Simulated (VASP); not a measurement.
# Mg3Zr (Pm-3m) in VASP: single point with PBEsol

Aim: the single point of Mg3Zr with PBEsol.

Everything below comes from runs of VASP 6.6.1. Logs are shortened: lines on timing, memory, paths and dates and some standing lists are left out, and cuts for length are marked.

**1. Starting point**

Symmetry: Pm-3m, No. 221, cubic system. The conventional cell has a = 4.442 Å, b = 4.442 Å, c = 4.442 Å, α = 90.00°, β = 90.00°, γ = 90.00°. Mg (site symmetry 4/mmm) is surrounded by 8 Mg at 3.14 Å and 4 Zr at 3.14 Å. Around Zr (site symmetry m-3m) lie 12 Mg at 3.14 Å.

The cell comes from a database or a generator and needn't be the stable form of this composition.

**2. Single point, PBEsol**

File INCAR:

```
SYSTEM = Mg3Zr
  PREC = Accurate
  ENCUT = 520
  EDIFF = 1E-7
  ISMEAR = -1
  SIGMA = 0.1
  LREAL = .FALSE.
  LASPH = .TRUE.
  NELM = 100
  ALGO = Normal
  ISIF = 2
  LWAVE = .FALSE.
  LCHARG = .FALSE.
  GGA = PS
  NBANDS = 17
```

File KPOINTS:

```
Automatic mesh
0
G
  5 5 5
  0 0 0
```

File POSCAR:

```
Mg3Zr
1.0
    4.4422050000      0.0000000000      0.0000000000
    0.0000000000      4.4422050000      0.0000000000
    0.0000000000      0.0000000000      4.4422050000
Mg Zr
3 1
Direct
    0.5000000000      0.5000000000      0.0000000000
    0.5000000000      0.0000000000      0.5000000000
    0.0000000000      0.5000000000      0.5000000000
    0.0000000000      0.0000000000      0.0000000000
```

Potentials or basis: VASP PAW PBE potentials, release 64 (Mg, Zr_sv).

Run with:

```sh
$ cat potpaw_PBE.64/Mg/POTCAR potpaw_PBE.64/Zr_sv/POTCAR > POTCAR
$ mpirun -np 1 vasp_std > vasp.out
```

OUTCAR:

```text
SYSTEM = Mg3Zr
   PREC = Accurate
   ENCUT = 520
   EDIFF = 1E-7
   ISMEAR = -1
   LREAL = .FALSE.
   LASPH = .TRUE.
   NELM = 100
   ISIF = 2
   GGA = PS

 ion  position               nearest neighbor table
   1  0.500  0.500  0.000-   2 3.14   3 3.14   4 3.14   2 3.14   3 3.14   2 3.14   4 3.14   2 3.14
                             3 3.14   4 3.14   3 3.14   4 3.14
   2  0.500  0.000  0.500-   1 3.14   3 3.14   4 3.14   1 3.14   4 3.14   1 3.14   3 3.14   1 3.14
                             3 3.14   4 3.14   4 3.14   3 3.14
   3  0.000  0.500  0.500-   1 3.14   2 3.14   4 3.14   1 3.14   4 3.14   2 3.14   4 3.14   4 3.14
                             1 3.14   2 3.14   1 3.14   2 3.14
   4  0.000  0.000  0.000-   1 3.14   2 3.14   3 3.14   2 3.14   3 3.14   1 3.14   3 3.14   3 3.14
                             1 3.14   2 3.14   2 3.14   1 3.14

  LATTYP: Found a simple cubic cell.
 ALAT       =     4.4422050000

  Lattice vectors:

 A1 = (   4.4422050000,   0.0000000000,   0.0000000000)
 A2 = (   0.0000000000,   4.4422050000,   0.0000000000)
 A3 = (   0.0000000000,   0.0000000000,   4.4422050000)

Analysis of symmetry for initial positions (statically):
=====================================================================
 Subroutine PRICEL returns:
 Original cell was already a primitive cell.

 Routine SETGRP: Setting up the symmetry group for a
 simple cubic supercell.

 Subroutine GETGRP returns: Found 48 space group operations
[... 9 lines left out ...]

 Routine SETGRP: Setting up the symmetry group for a
 simple cubic supercell.

 Subroutine GETGRP returns: Found 48 space group operations
[... 11 lines left out ...]
                                     Primitive cell

  volume of cell :      87.6589

  direct lattice vectors                    reciprocal lattice vectors
     4.442205000  0.000000000  0.000000000     0.225113429  0.000000000  0.000000000
     0.000000000  4.442205000  0.000000000     0.000000000  0.225113429  0.000000000
     0.000000000  0.000000000  4.442205000     0.000000000  0.000000000  0.225113429

  length of vectors
     4.442205000  4.442205000  4.442205000     0.225113429  0.225113429  0.225113429

  position of ions in fractional coordinates (direct lattice)
     0.500000000  0.500000000  0.000000000
     0.500000000  0.000000000  0.500000000
     0.000000000  0.500000000  0.500000000
     0.000000000  0.000000000  0.000000000

  ion indices of the primitive-cell ions
   primitive index   ion index
                 1           1
                 2           2
                 3           3
                 4           4

----------------------------------------------------------------------------------------

 KPOINTS: Automatic mesh

Automatic generation of k-mesh.
 Grid dimensions read from file:
 generate k-points for:    5    5    5

 Generating k-lattice:

  Cartesian coordinates                     Fractional coordinates (reciprocal lattice)
     0.045022686  0.000000000  0.000000000     0.200000000  0.000000000  0.000000000
     0.000000000  0.045022686  0.000000000     0.000000000  0.200000000  0.000000000
     0.000000000  0.000000000  0.045022686     0.000000000  0.000000000  0.200000000

  Length of vectors
     0.045022686  0.045022686  0.045022686

  Shift w.r.t. Gamma in fractional coordinates (k-lattice)
     0.000000000  0.000000000  0.000000000

 Subroutine IBZKPT returns following result:
 ===========================================

 Found     10 irreducible k-points:

 Following reciprocal coordinates:
            Coordinates               Weight
  0.000000  0.000000  0.000000      1.000000
  0.200000  0.000000  0.000000      6.000000
  0.400000  0.000000  0.000000      6.000000
  0.200000  0.200000  0.000000     12.000000
  0.400000  0.200000  0.000000     24.000000
  0.400000  0.400000  0.000000     12.000000
  0.200000  0.200000  0.200000      8.000000
  0.400000  0.200000  0.200000     24.000000
  0.400000  0.400000  0.200000     24.000000
  0.400000  0.400000  0.400000      8.000000
   k-points           NKPTS =     10   k-points in BZ     NKDIM =     10   number of bands    NBANDS=     17
   number of dos      NEDOS =    301   number of ions     NIONS =      4
   total plane-waves  NPLWV =  46656
   dimension x,y,z NGX =    36 NGY =   36 NGZ =   36
   dimension x,y,z NGXF=    72 NGYF=   72 NGZF=   72
   ions per type =               3   1
   NGX,Y,Z   is equivalent  to a cutoff of  13.47, 13.47, 13.47 a.u.
   NGXF,Y,Z  is equivalent  to a cutoff of  26.95, 26.95, 26.95 a.u.
 SYSTEM =  Mg3Zr
   PREC   = accura    normal or accurate (medium, high low for compatibility)
   ISTART =      0    job   : 0-new  1-cont  2-samecut
   ICHARG =      2    charge: 1-file 2-atom 10-const
   ISPIN  =      1    spin polarized calculation?
   LNONCOLLINEAR =      F non collinear calculations
   LSORBIT =      F    spin-orbit coupling
   LASPH  =      T    aspherical Exc in radial PAW
   ENCUT  =  520.0 eV  38.22 Ry    6.18 a.u.   8.26  8.26  8.26*2*pi/ulx,y,z
   NELM   =    100;   NELMIN=  2; NELMDL= -5     # of ELM steps
   EDIFF  = 0.1E-06   stopping-criterion for ELM
   LREAL  =      F    real-space projection
   EDIFFG = 0.1E-05   stopping-criterion for IOM
   NSW    =      0    number of steps for IOM
   IBRION =     -1    ionic relax: 0-MD 1-quasi-New 2-CG
   NFREE  =      0    steps in history (QN), initial steepest desc. (CG)
   ISIF   =      2    stress and relaxation
   ISYM   =      2    0-nonsym 1-usesym 2-fastsym
   POTIM  = 0.5000    time-step for ionic-motion
   TEBEG  =    0.0;   TEEND  =   0.0 temperature during run
   PSTRESS=    0.0 pullay stress
   NELECT =      18.0000    total number of electrons
   NUPDOWN=      -1.0000    fix difference up-down
   EMIN   =  10.00;   EMAX   =-10.00  energy-range for DOS
   EFERMI =   0.00;   METHOD = LEGACY
   ISMEAR =    -1;   SIGMA  =   0.10  broadening in eV -4-tet -1-fermi 0-gaus
   EFERMI_NEDOS =   21; number of points for ismear=-14 and -15
   IALGO  =     38    algorithm
   IMIX   =      4    mixing-type and parameters
     AMIX     =   0.40;   BMIX     =  1.00
     AMIX_MAG =   1.60;   BMIX_MAG =  1.00
  volume/ion in A,a.u.               =      21.91       147.89
  Fermi-wavevector in a.u.,A,eV,Ry     =   0.965829  1.825153 12.691873  0.932826
  Thomas-Fermi vector in A             =   2.095579
   LORBIT       =      0    0 simple, 1 ext, 2 COOP (PROOUT), +10 PAW based schemes
   GGA     = PS    functional components
   LHFCALC =     F    Hartree Fock is set to
   AEXX    =    0.0000 exact exchange contribution
   IVDW    =     0    specifies the selected vdW correction
   LEPSILON=     F    determine dielectric tensor
   LRPA    =     F    only Hartree local field effects (RPA)
 non-spin polarized calculation
  energy-cutoff  :      520.00
  volume of cell :       87.66
 maximum number of plane-waves:      2373
 NGX is ok and might be reduce to    36
   NGX = 17   NGY = 17   NGZ = 17

 number of electron      18.0000000 magnetization

 Free energy of the ion-electron system (eV)
  ---------------------------------------------------
  ext. energy  EPLUGINS =         0.00000000
  ---------------------------------------------------
  free energy    TOTEN  =       -14.08982663 eV

  energy without entropy =      -13.95465798  energy(sigma->0) =      -14.02224230

 E-fermi :   4.0640     XC(G=0):  -9.4220

 val. band max:        3.9924098660   @ k =   0.4000   0.4000   0.2000
 cond. band min:       4.1437626004   @ k =   0.4000   0.2000   0.2000
 fundamental gap:      0.1513527344
 Fermi energy:         4.0640241953

 k-point     1 :       0.0000    0.0000    0.0000
  band No.  band energies     occupation
      1     -44.7695      2.00000
      2     -22.8148      2.00000
      3     -22.8148      2.00000
      4     -22.8148      2.00000
      5      -2.3542      2.00000
      6       2.8778      1.99999
[... 9 lines left out ...]
     16      10.5415      0.00000
     17      11.2004      0.00000

 k-point     2 :       0.2000    0.0000    0.0000
  band No.  band energies     occupation
      1     -44.7693      2.00000
      2     -22.8215      2.00000
      3     -22.8144      2.00000
      4     -22.8144      2.00000
      5      -2.0210      2.00000
      6       2.1052      2.00000
[... 9 lines left out ...]
     16      10.8081      0.00000
     17      10.8087      0.00000

 k-point     3 :       0.4000    0.0000    0.0000
  band No.  band energies     occupation
      1     -44.7690      2.00000
      2     -22.8322      2.00000
      3     -22.8137      2.00000
      4     -22.8137      2.00000
      5      -1.0602      2.00000
      6       0.4158      2.00000
[... 9 lines left out ...]
     16       9.4920      0.00000
     17       9.4920      0.00000

 k-point     4 :       0.2000    0.2000    0.0000
  band No.  band energies     occupation
      1     -44.7691      2.00000
      2     -22.8212      2.00000
      3     -22.8207      2.00000
      4     -22.8140      2.00000
      5      -1.6955      2.00000
      6       2.3087      2.00000
[... 9 lines left out ...]
     16      10.3645      0.00000
     17      10.6790      0.00000

 k-point     5 :       0.4000    0.2000    0.0000
  band No.  band energies     occupation
      1     -44.7688      2.00000
      2     -22.8315      2.00000
      3     -22.8201      2.00000
      4     -22.8133      2.00000
      5      -0.7623      2.00000
      6       0.6789      2.00000
[... 9 lines left out ...]
     16       8.9684      0.00000
     17      10.4704      0.00000

 k-point     6 :       0.4000    0.4000    0.0000
  band No.  band energies     occupation
      1     -44.7685      2.00000
      2     -22.8304      2.00000
      3     -22.8302      2.00000
      4     -22.8126      2.00000
      5       0.0337      2.00000
      6       1.2096      2.00000
[... 9 lines left out ...]
     16       9.2680      0.00000
     17       9.5354      0.00000

 k-point     7 :       0.2000    0.2000    0.2000
  band No.  band energies     occupation
      1     -44.7689      2.00000
      2     -22.8209      2.00000
      3     -22.8202      2.00000
      4     -22.8202      2.00000
      5      -1.3781      2.00000
      6       2.4464      2.00000
[... 9 lines left out ...]
     16       9.6795      0.00000
     17      10.1013      0.00000

 k-point     8 :       0.4000    0.2000    0.2000
  band No.  band energies     occupation
      1     -44.7686      2.00000
      2     -22.8308      2.00000
      3     -22.8197      2.00000
      4     -22.8193      2.00000
      5      -0.4748      2.00000
      6       0.9493      2.00000
[... 9 lines left out ...]
     16       9.3585      0.00000
     17      10.8267      0.00000

 k-point     9 :       0.4000    0.4000    0.2000
  band No.  band energies     occupation
      1     -44.7683      2.00000
      2     -22.8297      2.00000
      3     -22.8295      2.00000
      4     -22.8187      2.00000
      5       0.2951      2.00000
      6       1.5357      2.00000
[... 9 lines left out ...]
     16       9.2112      0.00000
     17       9.6410      0.00000

 k-point    10 :       0.4000    0.4000    0.4000
  band No.  band energies     occupation
      1     -44.7681      2.00000
      2     -22.8286      2.00000
      3     -22.8283      2.00000
      4     -22.8283      2.00000
      5       0.9960      2.00000
      6       1.9962      2.00000
[... 9 lines left out ...]
     16       8.7267      0.00000
     17       8.9690      0.00000

------------------------ aborting loop because EDIFF is reached ----------------------------------------

  FORCE on cell =-STRESS in cart. coord.  units (eV):
  Direction    XX          YY          ZZ          XY          YZ          ZX
  --------------------------------------------------------------------------------------
  -------------------------------------------------------------------------------------
  Total       -0.4032811     -0.4032811     -0.4032811     -0.0000000      0.0000000     -0.0000000
  in kB       -7.3709365     -7.3709365     -7.3709365     -0.0000000      0.0000000     -0.0000000
  external PRESSURE =      -7.3709365 kB  Pullay stress =       0.0000000 kB

 VOLUME and BASIS-vectors are now :
 -----------------------------------------------------------------------------
  energy-cutoff  :      520.00
  volume of cell :       87.66
      direct lattice vectors                 reciprocal lattice vectors
     4.442205000  0.000000000  0.000000000     0.225113429  0.000000000  0.000000000
     0.000000000  4.442205000  0.000000000     0.000000000  0.225113429  0.000000000
     0.000000000  0.000000000  4.442205000     0.000000000  0.000000000  0.225113429

 POSITION                                       TOTAL-FORCE (eV/Angst)
 -----------------------------------------------------------------------------------
      2.22110      2.22110      0.00000         0.000000      0.000000      0.000000
      2.22110      0.00000      2.22110         0.000000      0.000000      0.000000
      0.00000      2.22110      2.22110         0.000000      0.000000      0.000000
      0.00000      0.00000      0.00000         0.000000      0.000000      0.000000
 -----------------------------------------------------------------------------------
    total drift:                                0.000000     -0.000000     -0.000000

  FREE ENERGIE OF THE ION-ELECTRON SYSTEM (eV)
  ---------------------------------------------------
  free  energy   TOTEN  =       -14.0898266260 eV

  energy  without entropy=      -13.9546579803  energy(sigma->0) =      -14.02224230
```

It used 14 s of CPU time on 1 thread of Intel Xeon 6975P-C, with other jobs on the host, which was overloaded at the time.

What came out:

* Free energy: -14.0898 eV
* Pressure: -0.7 GPa
* Band gap on the k mesh: none (metal or under the smearing width)

Caveat: the PAW data sets were made with another functional, which shifts forces and pressure a little.
